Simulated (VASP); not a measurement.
# ScPb3 (I4/mmm) in VASP: single point with PBEsol

Aim: the single point of ScPb3 with PBEsol.

All numbers are computed with VASP 6.6.1; they aren't measurements. Logs are shortened: lines on timing, memory, paths and dates and some standing lists are left out, and cuts for length are marked.

## Step 1: The cell of the first run

Symmetry: I4/mmm, No. 139, tetragonal system. The conventional cell has a = 4.535 Å, b = 4.535 Å, c = 11.049 Å, α = 90.00°, β = 90.00°, γ = 90.00°. Sc (site symmetry 4/mmm) has 12 Pb at 3.21 to 3.57 Å within 4.2 Å. Within 4.2 Å of Pb (site symmetry -4m2) lie 8 Pb at 3.21 to 3.57 Å and 4 Sc at 3.57 Å. Pb (site symmetry 4/mmm) has 4 Sc at 3.21 Å and 8 Pb at 3.57 Å within 4.2 Å.

## Step 2: Single point, PBEsol

File INCAR:

```
ALGO     = Normal         # electronic algorithm
EDIFF    = 1E-6           # SCF threshold, eV
ENCUT    = 520            # plane-wave cutoff, eV
GGA      = PS             # functional
ISIF     = 2              # what is computed and relaxed
ISMEAR   = 1              # smearing method
LASPH    = T              # aspherical terms in the spheres
LCHARG   = T              # write CHGCAR
LELF     = T              # ELF
LREAL    = F              # projectors in reciprocal space
LVHAR    = T            
LWAVE    = F              # write WAVECAR
NBANDS   = 34             # bands
NELM     = 60             # most SCF steps
PREC     = Accurate       # precision mode
SIGMA    = 0.1            # smearing width, eV
```

File KPOINTS:

```
k-points
0
Gamma
  7 7 7
```

File POSCAR:

```
ScPb3
1.0
   -2.2673000000      2.2673000000      5.5246850000
    2.2673000000     -2.2673000000      5.5246850000
    2.2673000000      2.2673000000     -5.5246850000
Sc Pb
1 3
Direct
    0.0000000000      0.0000000000      0.0000000000
    0.7500000000      0.2500000000      0.5000000000
    0.2500000000      0.7500000000      0.5000000000
    0.5000000000      0.5000000000      0.0000000000
```

Potentials or basis: VASP PAW PBE potentials, release 64 (Sc_sv, Pb_d).

Command:

```sh
> cat potpaw_PBE.64/Sc_sv/POTCAR potpaw_PBE.64/Pb_d/POTCAR > POTCAR
> mpirun -np 1 vasp_std > vasp.out
```

OUTCAR:

```text
EDIFF = 1E-6
   ENCUT = 520
   GGA = PS
   ISIF = 2
   ISMEAR = 1
   LASPH = T
   LREAL = F
   NELM = 60
   PREC = Accurate

 ion  position               nearest neighbor table
   1  0.000  0.000  0.000-   4 3.21   4 3.21   4 3.21   4 3.21   2 3.57   2 3.57   3 3.57   3 3.57
                             3 3.57   2 3.57   3 3.57   2 3.57
   2  0.750  0.250  0.500-   3 3.21   3 3.21   3 3.21   3 3.21   4 3.57   4 3.57   1 3.57   1 3.57
                             4 3.57   1 3.57   4 3.57   1 3.57
   3  0.250  0.750  0.500-   2 3.21   2 3.21   2 3.21   2 3.21   1 3.57   1 3.57   4 3.57   4 3.57
                             4 3.57   1 3.57   4 3.57   1 3.57
   4  0.500  0.500  0.000-   1 3.21   1 3.21   1 3.21   1 3.21   3 3.57   3 3.57   2 3.57   2 3.57
                             3 3.57   2 3.57   3 3.57   2 3.57

  LATTYP: Found a body centered tetragonal cell.
 ALAT       =     4.5346000000
 C/A-ratio  =     2.4366801923

  Lattice vectors:

 A1 = (  -2.2673000000,   2.2673000000,   5.5246850000)
 A2 = (   2.2673000000,  -2.2673000000,   5.5246850000)
 A3 = (   2.2673000000,   2.2673000000,  -5.5246850000)

Analysis of symmetry for initial positions (statically):
=====================================================================
 Subroutine PRICEL returns:
 Original cell was already a primitive cell.

 Routine SETGRP: Setting up the symmetry group for a
 body centered tetragonal supercell.

 Subroutine GETGRP returns: Found 16 space group operations
 (whereof 16 operations were pure point group operations)
 out of a pool of 16 trial point group operations.

The static configuration has the point symmetry D_4h.

Analysis of symmetry for dynamics (positions and initial velocities):
=====================================================================
 Subroutine PRICEL returns:
 Original cell was already a primitive cell.

 Routine SETGRP: Setting up the symmetry group for a
 body centered tetragonal supercell.

 Subroutine GETGRP returns: Found 16 space group operations
 (whereof 16 operations were pure point group operations)
 out of a pool of 16 trial point group operations.

The dynamic configuration has the point symmetry D_4h.

 Subroutine INISYM returns: Found 16 space group operations
[... 90 lines left out ...]
   NGXF,Y,Z  is equivalent  to a cutoff of  24.98, 24.98, 24.98 a.u.
 SYSTEM =  unknown system
   PREC   = accura    normal or accurate (medium, high low for compatibility)
   ISTART =      0    job   : 0-new  1-cont  2-samecut
   ICHARG =      2    charge: 1-file 2-atom 10-const
   ISPIN  =      1    spin polarized calculation?
   LNONCOLLINEAR =      F non collinear calculations
   LSORBIT =      F    spin-orbit coupling
   LASPH  =      T    aspherical Exc in radial PAW
   ENCUT  =  520.0 eV  38.22 Ry    6.18 a.u.  11.88 11.88 11.88*2*pi/ulx,y,z
   NELM   =     60;   NELMIN=  2; NELMDL= -5     # of ELM steps
   EDIFF  = 0.1E-05   stopping-criterion for ELM
   LREAL  =      F    real-space projection
   EDIFFG = 0.1E-04   stopping-criterion for IOM
   NSW    =      0    number of steps for IOM
   IBRION =     -1    ionic relax: 0-MD 1-quasi-New 2-CG
   NFREE  =      0    steps in history (QN), initial steepest desc. (CG)
   ISIF   =      2    stress and relaxation
   ISYM   =      2    0-nonsym 1-usesym 2-fastsym
   POTIM  = 0.5000    time-step for ionic-motion
   TEBEG  =    0.0;   TEEND  =   0.0 temperature during run
   PSTRESS=    0.0 pullay stress
   NELECT =      53.0000    total number of electrons
   NUPDOWN=      -1.0000    fix difference up-down
   EMIN   =  10.00;   EMAX   =-10.00  energy-range for DOS
   EFERMI =   0.00;   METHOD = LEGACY
   ISMEAR =     1;   SIGMA  =   0.10  broadening in eV -4-tet -1-fermi 0-gaus
   EFERMI_NEDOS =   21; number of points for ismear=-14 and -15
   IALGO  =     38    algorithm
   IMIX   =      4    mixing-type and parameters
     AMIX     =   0.40;   BMIX     =  1.00
     AMIX_MAG =   1.60;   BMIX_MAG =  1.00
  volume/ion in A,a.u.               =      28.40       191.66
  Fermi-wavevector in a.u.,A,eV,Ry     =   1.269711  2.399406 21.934858  1.612167
  Thomas-Fermi vector in A             =   2.402738
   LORBIT       =      0    0 simple, 1 ext, 2 COOP (PROOUT), +10 PAW based schemes
   GGA     = PS    functional components
   LHFCALC =     F    Hartree Fock is set to
   AEXX    =    0.0000 exact exchange contribution
   IVDW    =     0    specifies the selected vdW correction
   LEPSILON=     F    determine dielectric tensor
   LRPA    =     F    only Hartree local field effects (RPA)
 non-spin polarized calculation
 Methfessel and Paxton  Order N= 1 SIGMA  =   0.10
  energy-cutoff  :      520.00
  volume of cell :      113.60
 maximum number of plane-waves:      3080
   NGX = 23   NGY = 23   NGZ = 23

 number of electron      53.0000002 magnetization

 Free energy of the ion-electron system (eV)
  ---------------------------------------------------
  ext. energy  EPLUGINS =         0.00000000
  ---------------------------------------------------
  free energy    TOTEN  =       -19.14323114 eV

  energy without entropy =      -19.14451731  energy(sigma->0) =      -19.14365986

 E-fermi :   6.5311     XC(G=0): -10.3325

 val. band max:        6.4895530129   @ k =   0.4286   0.2857  -0.0000
 cond. band min:       6.5533561107   @ k =  -0.4286  -0.4286   0.1429
 fundamental gap:      0.0638030978
 Fermi energy:         6.5311112179

 k-point     1 :       0.0000    0.0000    0.0000
  band No.  band energies     occupation
      1     -43.6030      2.00000
      2     -22.3374      2.00000
      3     -22.2860      2.00000
      4     -22.2860      2.00000
      5     -10.5900      2.00000
      6     -10.3833      2.00000
[... 877 lines left out ...]
     33       9.5951      0.00000
     34       9.9322      0.00000

 [... further k-points ...]
[... 5 lines left out ...]
  --------------------------------------------------------------------------------------
  -------------------------------------------------------------------------------------
  Total       -2.0532177     -2.0532177     -2.3367864      0.0000000      0.0000000      0.0000000
  in kB      -28.9574349    -28.9574349    -32.9567292      0.0000000      0.0000000      0.0000000
  external PRESSURE =     -30.2905330 kB  Pullay stress =       0.0000000 kB

 VOLUME and BASIS-vectors are now :
 -----------------------------------------------------------------------------
  energy-cutoff  :      520.00
  volume of cell :      113.60
      direct lattice vectors                 reciprocal lattice vectors
    -2.267300000  2.267300000  5.524685000     0.000000000  0.220526618  0.090502897
     2.267300000 -2.267300000  5.524685000     0.220526618  0.000000000  0.090502897
     2.267300000  2.267300000 -5.524685000     0.220526618  0.220526618  0.000000000

 POSITION                                       TOTAL-FORCE (eV/Angst)
 -----------------------------------------------------------------------------------
      0.00000      0.00000      0.00000        -0.000000     -0.000000     -0.000000
      0.00000      2.26730      2.76234         0.000000     -0.000000      0.000000
      2.26730      0.00000      2.76234         0.000000      0.000000     -0.000000
      0.00000      0.00000      5.52468        -0.000000     -0.000000     -0.000000
 -----------------------------------------------------------------------------------
    total drift:                                0.000000     -0.000000      0.000000

  FREE ENERGIE OF THE ION-ELECTRON SYSTEM (eV)
  ---------------------------------------------------
  free  energy   TOTEN  =       -19.1432311402 eV

  energy  without entropy=      -19.1445173139  energy(sigma->0) =      -19.14365986
```

Run time: 5.7 min. Hardware: 1 thread of Intel Xeon 8259CL, shared host; peak memory 0.39 GiB.

What came out:

```yaml
Free_energy: -19.1432 eV
Pressure: -3.0 GPa
Band_gap_on_the_k_mesh: zero (an odd number of electrons rules out a gap without spin polarisation)
```

Levels at points of the mesh, in eV from the Fermi level:
```csv
k point,band 24,band 25,band 26,band 27,band 28,band 29
"(0.00, 0.00, 0.00)",-1.66,-1.66,-0.54,0.44,0.44,1.23
```

Caveat: the cell stands under tension; the PAW data sets were made with another functional, which shifts forces and pressure a little; spin-orbit coupling is left out, which moves the levels of the heavy elements.

The gap in the log of VASP goes by the Fermi energy; the results here count the filled bands.